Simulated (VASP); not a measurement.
# Li2Pd (P6/mmm) in VASP: a series of runs, part 2 of 2

VASP 6.6.1. Earlier steps stand in the parts before.

## 3. Relaxation of shape and atoms at fixed volume, PBEsol

Contents of INCAR:

```
SYSTEM = Li2Pd
PREC = Accurate
ENCUT = 600
EDIFF = 1E-7
ISMEAR = -1
SIGMA = 0.05
LREAL = .False.
LASPH = .True.
NELM = 100
ALGO = Normal
ISIF = 4
LWAVE = .False.
LCHARG = .False.
GGA = PS
IBRION = 2
NSW = 50
EDIFFG = -0.01
```

Contents of KPOINTS:

```
Automatic mesh
0
Gamma
  10 10 13
  0 0 0
```

Contents of POSCAR:

```
Li2Pd
1.0
    3.8359415715      0.0000000000      0.0000000000
   -1.9179707857      3.3220228483      0.0000000000
    0.0000000000      0.0000000000      2.4749182474
Li Pd
2 1
Direct
    0.3333333333      0.6666666667      0.5000000000
    0.6666666667      0.3333333333      0.5000000000
    0.0000000000      0.0000000000      0.0000000000
```

Potentials or basis: VASP PAW PBE potentials, release 64 (Li_sv, Pd).

The run is started by

```console
$ cat potpaw_PBE.64/Li_sv/POTCAR potpaw_PBE.64/Pd/POTCAR > POTCAR
$ mpirun -np 1 vasp_std > vasp.out
```

OUTCAR:

```text
SYSTEM = Li2Pd
   PREC = Accurate
   ENCUT = 600
   EDIFF = 1E-7
   ISMEAR = -1
   LREAL = .False.
   LASPH = .True.
   NELM = 100
   ISIF = 4
   GGA = PS
   IBRION = 2
   NSW = 50
   EDIFFG = -0.01

 ion  position               nearest neighbor table
   1  0.333  0.667  0.500-   2 2.21   2 2.21   2 2.21   3 2.54   3 2.54   3 2.54   3 2.54   3 2.54
                             3 2.54
   2  0.667  0.333  0.500-   1 2.21   1 2.21   1 2.21   3 2.54   3 2.54   3 2.54   3 2.54   3 2.54
                             3 2.54
   3  0.000  0.000  0.000-   1 2.54   2 2.54   1 2.54   2 2.54   1 2.54   1 2.54   2 2.54   2 2.54
                             2 2.54   2 2.54   1 2.54   1 2.54

  LATTYP: Found a hexagonal cell.
 ALAT       =     3.8359415715
 C/A-ratio  =     0.6451918522

  Lattice vectors:

 A1 = (   3.8359415715,   0.0000000000,   0.0000000000)
 A2 = (  -1.9179707857,   3.3220228483,   0.0000000000)
 A3 = (   0.0000000000,   0.0000000000,   2.4749182474)

Analysis of symmetry for initial positions (statically):
=====================================================================
 Subroutine PRICEL returns:
 Original cell was already a primitive cell.

 Routine SETGRP: Setting up the symmetry group for a
 hexagonal supercell.

 Subroutine GETGRP returns: Found 24 space group operations
 (whereof 24 operations were pure point group operations)
 out of a pool of 24 trial point group operations.

The static configuration has the point symmetry D_6h.

Analysis of symmetry for dynamics (positions and initial velocities):
=====================================================================
 Subroutine PRICEL returns:
 Original cell was already a primitive cell.

 Routine SETGRP: Setting up the symmetry group for a
 hexagonal supercell.

 Subroutine GETGRP returns: Found 24 space group operations
 (whereof 24 operations were pure point group operations)
 out of a pool of 24 trial point group operations.

The dynamic configuration has the point symmetry D_6h.

 Subroutine INISYM returns: Found 24 space group operations
[... 144 lines left out ...]
  ext. energy  EPLUGINS =         0.00000000
  ---------------------------------------------------
  free energy    TOTEN  =       -10.32735456 eV

  energy without entropy =      -10.32243578  energy(sigma->0) =      -10.32489517

------------------------ aborting loop because EDIFF is reached ----------------------------------------

  FORCE on cell =-STRESS in cart. coord.  units (eV):
  Direction    XX          YY          ZZ          XY          YZ          ZX
  --------------------------------------------------------------------------------------
  -------------------------------------------------------------------------------------
  Total        4.0715872      4.0715872      6.6263415      0.0000000     -0.0000000      0.0000000
  in kB      206.8420653    206.8420653    336.6269947      0.0000000     -0.0000000      0.0000000
  external PRESSURE =     250.1037084 kB  Pullay stress =       0.0000000 kB
[... 61 lines left out ...]
--------------------------------------- Ionic step        3  -------------------------------------------

 number of electron      16.0000008 magnetization

 Free energy of the ion-electron system (eV)
  ---------------------------------------------------
  ext. energy  EPLUGINS =         0.00000000
  ---------------------------------------------------
  free energy    TOTEN  =       -10.37394332 eV

  energy without entropy =      -10.37097365  energy(sigma->0) =      -10.37245849

 E-fermi :   7.0621     XC(G=0): -11.2781

 val. band max:        6.9803960455   @ k =   0.5000   0.0000   0.3077
 cond. band min:       7.0738542064   @ k =   0.3000   0.1000   0.0000
 fundamental gap:      0.0934581610
 Fermi energy:         7.0620860563

 k-point     1 :       0.0000    0.0000    0.0000
  band No.  band energies     occupation
      1     -37.9911      2.00000
      2     -37.6996      2.00000
      3       1.0103      2.00000
      4       2.2892      2.00000
      5       3.1256      2.00000
      6       3.1256      2.00000
      7       5.6338      2.00000
      8       5.6338      2.00000
      9      12.3663      0.00000
     10      12.3663      0.00000
     11      14.1289      0.00000
     12      14.1289      0.00000
[... 331 lines left out ...]
 k-point    24 :       0.4000    0.1000    0.0769
  band No.  band energies     occupation
      1     -37.8889      2.00000
      2     -37.7944      2.00000
      3       1.7228      2.00000
      4       2.8940      2.00000
      5       4.1020      2.00000
      6       4.6880      2.00000
      7       5.1095      2.00000
      8       5.2392      2.00000
      9       6.2335      2.00000
     10       8.2815      0.00000
     11      16.9135      0.00000
     12      19.9570      0.00000

 [... further k-points ...]

------------------------ aborting loop because EDIFF is reached ----------------------------------------

  FORCE on cell =-STRESS in cart. coord.  units (eV):
  Direction    XX          YY          ZZ          XY          YZ          ZX
  --------------------------------------------------------------------------------------
  -------------------------------------------------------------------------------------
  Total        4.3995914      4.3995914      4.3850538      0.0000000     -0.0000000      0.0000000
  in kB      223.5051195    223.5051195    222.7665873      0.0000000     -0.0000000      0.0000000
  external PRESSURE =     223.2589421 kB  Pullay stress =       0.0000000 kB
[... 18 lines left out ...]
  FREE ENERGIE OF THE ION-ELECTRON SYSTEM (eV)
  ---------------------------------------------------
  free  energy   TOTEN  =       -10.3739433234 eV

  energy  without entropy=      -10.3709736520  energy(sigma->0) =      -10.37245849

 reached required accuracy - stopping structural energy minimisation
```

Run time: 42 s. Hardware: 1 thread of Intel Xeon Platinum 8375C at 2.90GHz (Ice Lake), shared host; peak memory 0.19 GiB.

What came out:

* Free energy: -10.3739 eV
* Energy gained by relaxing: 15.5 meV/atom
* Ionic steps: 3
* Pressure after relaxing: 22.3 GPa
* Band gap on the k mesh: none (metal or under the smearing width)

The path:
| step | energy change (eV) | largest force (eV/Å) | pressure (GPa) | volume (Å³) |
| --- | --- | --- | --- | --- |
| 1 | 0.0000 | 0.0000 | 25.01 | 31.54 |
| 2 | -0.0433 | 0.0000 | 22.97 | 31.54 |
| 3 | -0.0466 | 0.0000 | 22.33 | 31.54 |

Final structure:
```yaml
crystal:
  lattice:
    - [3.76451, 0.00000, 0.00000]
    - [-1.88225, 3.26016, 0.00000]
    - [0.00000, 0.00000, 2.56974]
  atoms:
    - { symbol: Li, position: [0.33333, 0.66667, 0.50000] }
    - { symbol: Li, position: [0.66667, 0.33333, 0.50000] }
    - { symbol: Pd, position: [0.00000, 0.00000, 0.00000] }
```

Caveat: the cutoff is under 1.25 times the usual one of these potentials, so pressure, stress and relaxed cells hold a basis-set (Pulay) error; the PAW data sets were made with another functional, which shifts forces and pressure a little.
